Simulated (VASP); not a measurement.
# Cs2LiLaCl6 (Fm-3m) in VASP: single point with r2SCAN

Aim: the single point of Cs2LiLaCl6 with r2SCAN.

All numbers are computed with VASP 6.6.1; they aren't measurements. Logs are shortened: lines on timing, memory, paths and dates and some standing lists are left out, and cuts for length are marked.

### 1 Starting point

The structure is cubic, space group Fm-3m (No. 225). Conventional cell: a = 10.855 Å, b = 10.855 Å, c = 10.855 Å, α = 90.00°, β = 90.00°, γ = 90.00°. Cs (site symmetry -43m) is surrounded by 12 Cl at 3.84 Å. Around Li (site symmetry m-3m) lie 6 Cl at 2.65 Å. Around La (site symmetry m-3m) lie 6 Cl at 2.78 Å. Cl (site symmetry 4mm) is surrounded by 1 Li at 2.65 Å and 1 La at 2.78 Å.

The cell comes from a database or a generator and needn't be the stable form of this composition.

### 2 Single point, r2SCAN

Contents of POSCAR:

```
Cs2LiLaCl6
1.0
    0.0000000000      5.4273770000      5.4273770000
    5.4273770000      0.0000000000      5.4273770000
    5.4273770000      5.4273770000      0.0000000000
Cs Li La Cl
2 1 1 6
Direct
    0.7500000000      0.7500000000      0.7500000000
    0.2500000000      0.2500000000      0.2500000000
    0.5000000000      0.5000000000      0.5000000000
    0.0000000000      0.0000000000      0.0000000000
    0.7438420000      0.2561580000      0.2561580000
    0.2561580000      0.2561580000      0.7438420000
    0.2561580000      0.7438420000      0.7438420000
    0.2561580000      0.7438420000      0.2561580000
    0.7438420000      0.2561580000      0.7438420000
    0.7438420000      0.7438420000      0.2561580000
```

Contents of INCAR.step1:

```
  ALGO = Normal
  EDIFF = 1E-4
  ENCUT = 520
  GGA = PE
  ISMEAR = -1
  LASPH = T
  LCHARG = F
  LREAL = F
  LWAVE = T
  NBANDS = 48
  NELM = 100
  PREC = Accurate
  SIGMA = 0.02
```

Contents of INCAR.step2:

```
  ALGO = Normal
  EDIFF = 1E-6
  ENCUT = 520
  ISIF = 2
  ISMEAR = -1
  ISTART = 1
  LASPH = T
  LCHARG = F
  LMIXTAU = T
  LREAL = F
  LWAVE = F
  METAGGA = R2SCAN
  NBANDS = 48
  NELM = 100
  PREC = Accurate
  SIGMA = 0.02
```

Contents of KPOINTS:

```
k-points
0
Gamma
  3 3 3
```

Potentials or basis: VASP PAW PBE potentials, release 64 (Cs_sv, Li_sv, La, Cl).

The run is started by

```
cat potpaw_PBE.64/Cs_sv/POTCAR potpaw_PBE.64/Li_sv/POTCAR potpaw_PBE.64/La/POTCAR potpaw_PBE.64/Cl/POTCAR > POTCAR
cp INCAR.step1 INCAR
mpirun -np 1 vasp_std > vasp.out
cp INCAR.step2 INCAR
mpirun -np 1 vasp_std > vasp.out
```

OUTCAR:

```text
EDIFF = 1E-6
   ENCUT = 520
   ISIF = 2
   ISMEAR = -1
   ISTART = 1
   LASPH = T
   LREAL = F
   METAGGA = R2SCAN
   NELM = 100
   PREC = Accurate

 ion  position               nearest neighbor table
   1  0.750  0.750  0.750-
   2  0.250  0.250  0.250-
   3  0.500  0.500  0.500-
   4  0.000  0.000  0.000-   5 2.78   6 2.78   7 2.78   8 2.78   9 2.78  10 2.78
   5  0.744  0.256  0.256-   4 2.78
   6  0.256  0.256  0.744-   4 2.78
   7  0.256  0.744  0.744-   4 2.78
   8  0.256  0.744  0.256-   4 2.78
   9  0.744  0.256  0.744-   4 2.78
  10  0.744  0.744  0.256-   4 2.78

  LATTYP: Found a face centered cubic cell.
 ALAT       =    10.8547540000

  Lattice vectors:

 A1 = (   0.0000000000,   5.4273770000,   5.4273770000)
 A2 = (   5.4273770000,   0.0000000000,   5.4273770000)
 A3 = (   5.4273770000,   5.4273770000,   0.0000000000)

Analysis of symmetry for initial positions (statically):
=====================================================================
 Subroutine PRICEL returns:
 Original cell was already a primitive cell.

 Routine SETGRP: Setting up the symmetry group for a
 face centered cubic supercell.

 Subroutine GETGRP returns: Found 48 space group operations
 (whereof 48 operations were pure point group operations)
 out of a pool of 48 trial point group operations.

The static configuration has the point symmetry O_h .

Analysis of symmetry for dynamics (positions and initial velocities):
=====================================================================
 Subroutine PRICEL returns:
 Original cell was already a primitive cell.

 Routine SETGRP: Setting up the symmetry group for a
 face centered cubic supercell.

 Subroutine GETGRP returns: Found 48 space group operations
 (whereof 48 operations were pure point group operations)
 out of a pool of 48 trial point group operations.

The dynamic configuration has the point symmetry O_h .

 Subroutine INISYM returns: Found 48 space group operations
 (whereof 48 operations are pure point group operations),
 and found     1 'primitive' translations

----------------------------------------------------------------------------------------

                                     Primitive cell

  volume of cell :     319.7422

  direct lattice vectors                    reciprocal lattice vectors
     0.000000000  5.427377000  5.427377000    -0.092125533  0.092125533  0.092125533
     5.427377000  0.000000000  5.427377000     0.092125533 -0.092125533  0.092125533
     5.427377000  5.427377000  0.000000000     0.092125533  0.092125533 -0.092125533

  length of vectors
     7.675470162  7.675470162  7.675470162     0.159566104  0.159566104  0.159566104

  position of ions in fractional coordinates (direct lattice)
     0.750000000  0.750000000  0.750000000
     0.250000000  0.250000000  0.250000000
     0.500000000  0.500000000  0.500000000
     0.000000000  0.000000000  0.000000000
     0.743842000  0.256158000  0.256158000
     0.256158000  0.256158000  0.743842000
     0.256158000  0.743842000  0.743842000
     0.256158000  0.743842000  0.256158000
     0.743842000  0.256158000  0.743842000
     0.743842000  0.743842000  0.256158000

  ion indices of the primitive-cell ions
   primitive index   ion index
                 1           1
                 2           2
                 3           3
                 4           4
                 5           5
                 6           6
                 7           7
                 8           8
                 9           9
                10          10

----------------------------------------------------------------------------------------

 KPOINTS: k-points

Automatic generation of k-mesh.
 Grid dimensions read from file:
 generate k-points for:    3    3    3

 Generating k-lattice:

  Cartesian coordinates                     Fractional coordinates (reciprocal lattice)
    -0.030708511  0.030708511  0.030708511     0.333333333  0.000000000  0.000000000
     0.030708511 -0.030708511  0.030708511     0.000000000  0.333333333  0.000000000
     0.030708511  0.030708511 -0.030708511     0.000000000  0.000000000  0.333333333

  Length of vectors
     0.053188701  0.053188701  0.053188701

  Shift w.r.t. Gamma in fractional coordinates (k-lattice)
     0.000000000  0.000000000  0.000000000

 Subroutine IBZKPT returns following result:
 ===========================================

 Found      4 irreducible k-points:

 Following reciprocal coordinates:
            Coordinates               Weight
  0.000000  0.000000  0.000000      1.000000
  0.333333  0.000000  0.000000      8.000000
  0.333333  0.333333  0.000000      6.000000
 -0.333333  0.333333  0.000000     12.000000
   k-points           NKPTS =      4   k-points in BZ     NKDIM =      4   number of bands    NBANDS=     48
   number of dos      NEDOS =    301   number of ions     NIONS =     10
   total plane-waves  NPLWV = 216000
   dimension x,y,z NGX =    60 NGY =   60 NGZ =   60
   dimension x,y,z NGXF=   120 NGYF=  120 NGZF=  120
   ions per type =               2   1   1   6
   NGX,Y,Z   is equivalent  to a cutoff of  13.00, 13.00, 13.00 a.u.
   NGXF,Y,Z  is equivalent  to a cutoff of  25.99, 25.99, 25.99 a.u.
 SYSTEM =  unknown system
   PREC   = accura    normal or accurate (medium, high low for compatibility)
   ISTART =      1    job   : 0-new  1-cont  2-samecut
   ICHARG =      0    charge: 1-file 2-atom 10-const
   ISPIN  =      1    spin polarized calculation?
   LNONCOLLINEAR =      F non collinear calculations
   LSORBIT =      F    spin-orbit coupling
   LASPH  =      T    aspherical Exc in radial PAW
   ENCUT  =  520.0 eV  38.22 Ry    6.18 a.u.  14.27 14.27 14.27*2*pi/ulx,y,z
   NELM   =    100;   NELMIN=  2; NELMDL=  0     # of ELM steps
   EDIFF  = 0.1E-05   stopping-criterion for ELM
   LREAL  =      F    real-space projection
   EDIFFG = 0.1E-04   stopping-criterion for IOM
   NSW    =      0    number of steps for IOM
   IBRION =     -1    ionic relax: 0-MD 1-quasi-New 2-CG
   NFREE  =      0    steps in history (QN), initial steepest desc. (CG)
   ISIF   =      2    stress and relaxation
   ISYM   =      2    0-nonsym 1-usesym 2-fastsym
   POTIM  = 0.5000    time-step for ionic-motion
   TEBEG  =    0.0;   TEEND  =   0.0 temperature during run
   PSTRESS=    0.0 pullay stress
   NELECT =      74.0000    total number of electrons
   NUPDOWN=      -1.0000    fix difference up-down
   EMIN   =  10.00;   EMAX   =-10.00  energy-range for DOS
   EFERMI =   0.00;   METHOD = LEGACY
   ISMEAR =    -1;   SIGMA  =   0.02  broadening in eV -4-tet -1-fermi 0-gaus
   EFERMI_NEDOS =   21; number of points for ismear=-14 and -15
   IALGO  =     38    algorithm
   IMIX   =      4    mixing-type and parameters
     AMIX     =   0.40;   BMIX     =  1.00
     AMIX_MAG =   1.60;   BMIX_MAG =  1.00
  volume/ion in A,a.u.               =      31.97       215.77
  Fermi-wavevector in a.u.,A,eV,Ry     =   1.005122  1.899405 13.745559  1.010270
  Thomas-Fermi vector in A             =   2.137781
   LORBIT       =      0    0 simple, 1 ext, 2 COOP (PROOUT), +10 PAW based schemes
   METAGGA = R2SCAN    functional components
   LHFCALC =     F    Hartree Fock is set to
   AEXX    =    0.0000 exact exchange contribution
   IVDW    =     0    specifies the selected vdW correction
   LEPSILON=     F    determine dielectric tensor
   LRPA    =     F    only Hartree local field effects (RPA)
 non-spin polarized calculation
  energy-cutoff  :      520.00
  volume of cell :      319.74
 maximum number of plane-waves:      8616
 NGX is ok and might be reduce to    60
   NGX = 29   NGY = 29   NGZ = 29

 number of electron      73.9999999 magnetization

 Free energy of the ion-electron system (eV)
  ---------------------------------------------------
  ext. energy  EPLUGINS =         0.00000000
  ---------------------------------------------------
  free energy    TOTEN  =      -142.95818588 eV

  energy without entropy =     -142.95818588  energy(sigma->0) =     -142.95818588

 E-fermi :  -0.2021     XC(G=0):  -8.3300

 val. band max:       -0.6693383077   @ k =   0.0000   0.0000   0.0000
 cond. band min:       4.5297228314   @ k =   0.0000   0.0000   0.0000
 fundamental gap:      5.1990611390
 Fermi energy:        -0.2020676397

 k-point     1 :       0.0000    0.0000    0.0000
  band No.  band energies     occupation
      1     -45.7440      2.00000
      2     -31.8362      2.00000
      3     -20.1561      2.00000
      4     -20.1455      2.00000
      5     -15.6694      2.00000
      6     -15.6694      2.00000
[... 40 lines left out ...]
     47       4.9713      0.00000
     48       5.4891      0.00000

 k-point     2 :       0.3333    0.0000    0.0000
  band No.  band energies     occupation
      1     -45.7440      2.00000
      2     -31.8362      2.00000
      3     -20.1531      2.00000
      4     -20.1478      2.00000
      5     -15.6848      2.00000
      6     -15.6635      2.00000
[... 40 lines left out ...]
     47       5.1841      0.00000
     48       6.3274      0.00000

 k-point     3 :       0.3333    0.3333    0.0000
  band No.  band energies     occupation
      1     -45.7440      2.00000
      2     -31.8362      2.00000
      3     -20.1530      2.00000
      4     -20.1476      2.00000
      5     -15.6712      2.00000
      6     -15.6712      2.00000
[... 40 lines left out ...]
     47       5.3668      0.00000
     48       6.4958      0.00000

 k-point     4 :      -0.3333    0.3333    0.0000
  band No.  band energies     occupation
      1     -45.7440      2.00000
      2     -31.8362      2.00000
      3     -20.1502      2.00000
      4     -20.1502      2.00000
      5     -15.6788      2.00000
      6     -15.6709      2.00000
[... 40 lines left out ...]
     47       5.4072      0.00000
     48       6.9996      0.00000

------------------------ aborting loop because EDIFF is reached ----------------------------------------

  FORCE on cell =-STRESS in cart. coord.  units (eV):
  Direction    XX          YY          ZZ          XY          YZ          ZX
  --------------------------------------------------------------------------------------
  -------------------------------------------------------------------------------------
  Total       -1.4692810     -1.4692810     -1.4692810      0.0000000      0.0000000      0.0000000
  in kB       -7.3623336     -7.3623336     -7.3623336      0.0000000      0.0000000      0.0000000
  external PRESSURE =      -7.3623336 kB  Pullay stress =       0.0000000 kB

 VOLUME and BASIS-vectors are now :
 -----------------------------------------------------------------------------
  energy-cutoff  :      520.00
  volume of cell :      319.74
      direct lattice vectors                 reciprocal lattice vectors
     0.000000000  5.427377000  5.427377000    -0.092125533  0.092125533  0.092125533
     5.427377000  0.000000000  5.427377000     0.092125533 -0.092125533  0.092125533
     5.427377000  5.427377000  0.000000000     0.092125533  0.092125533 -0.092125533

 POSITION                                       TOTAL-FORCE (eV/Angst)
 -----------------------------------------------------------------------------------
      8.14107      8.14107      8.14107         0.000000     -0.000000     -0.000000
      2.71369      2.71369      2.71369         0.000000      0.000000      0.000000
      5.42738      5.42738      5.42738         0.000000     -0.000000     -0.000000
      0.00000      0.00000      0.00000         0.000000     -0.000000      0.000000
      2.78053      5.42738      5.42738         0.041078      0.000000      0.000000
      5.42738      5.42738      2.78053         0.000000      0.000000      0.041078
      8.07422      5.42738      5.42738        -0.041078      0.000000      0.000000
      5.42738      2.78053      5.42738         0.000000      0.041078      0.000000
      5.42738      8.07422      5.42738         0.000000     -0.041078      0.000000
      5.42738      5.42738      8.07422         0.000000      0.000000     -0.041078
 -----------------------------------------------------------------------------------
    total drift:                                0.000000      0.000000      0.000000

  FREE ENERGIE OF THE ION-ELECTRON SYSTEM (eV)
  ---------------------------------------------------
  free  energy   TOTEN  =      -142.9581858767 eV

  energy  without entropy=     -142.9581858766  energy(sigma->0) =     -142.95818588
```

Run time: 3.9 min. Hardware: 1 thread of Intel Xeon 6975P-C (Granite Rapids), shared host; peak memory 0.59 GiB.

Results:

| Quantity | Value |
| --- | --- |
| Free energy | -142.9582 eV |
| Largest force | 0.041 eV/Å |
| Band gap on the k mesh | 5.20 eV, direct |

Forces in eV/Å, atoms in the order of the input:
```
Cs   0.000  0.000  0.000
Cs   0.000  0.000  0.000
Li   0.000  0.000  0.000
La   0.000  0.000  0.000
Cl   0.041  0.000  0.000
Cl   0.000  0.000  0.041
Cl  -0.041  0.000  0.000
Cl   0.000  0.041  0.000
Cl   0.000 -0.041  0.000
Cl   0.000  0.000 -0.041
```

Levels at points of the mesh, in eV from the valence-band top:
```csv
k point,band 34,band 35,band 36,band 37,band 38,band 39,band 40,band 41
"(0.00, 0.00, 0.00)",-0.26,0.00,0.00,0.00,5.20,5.31,5.31,5.31
```

Caveat: the cutoff is under 1.25 times the usual one of these potentials, so pressure, stress and relaxed cells hold a basis-set (Pulay) error; the PAW data sets were made with another functional, which shifts forces and pressure a little; spin-orbit coupling is left out, which moves the levels of the heavy elements; an odd mesh through Γ misses points on the zone boundary, where band edges often lie.
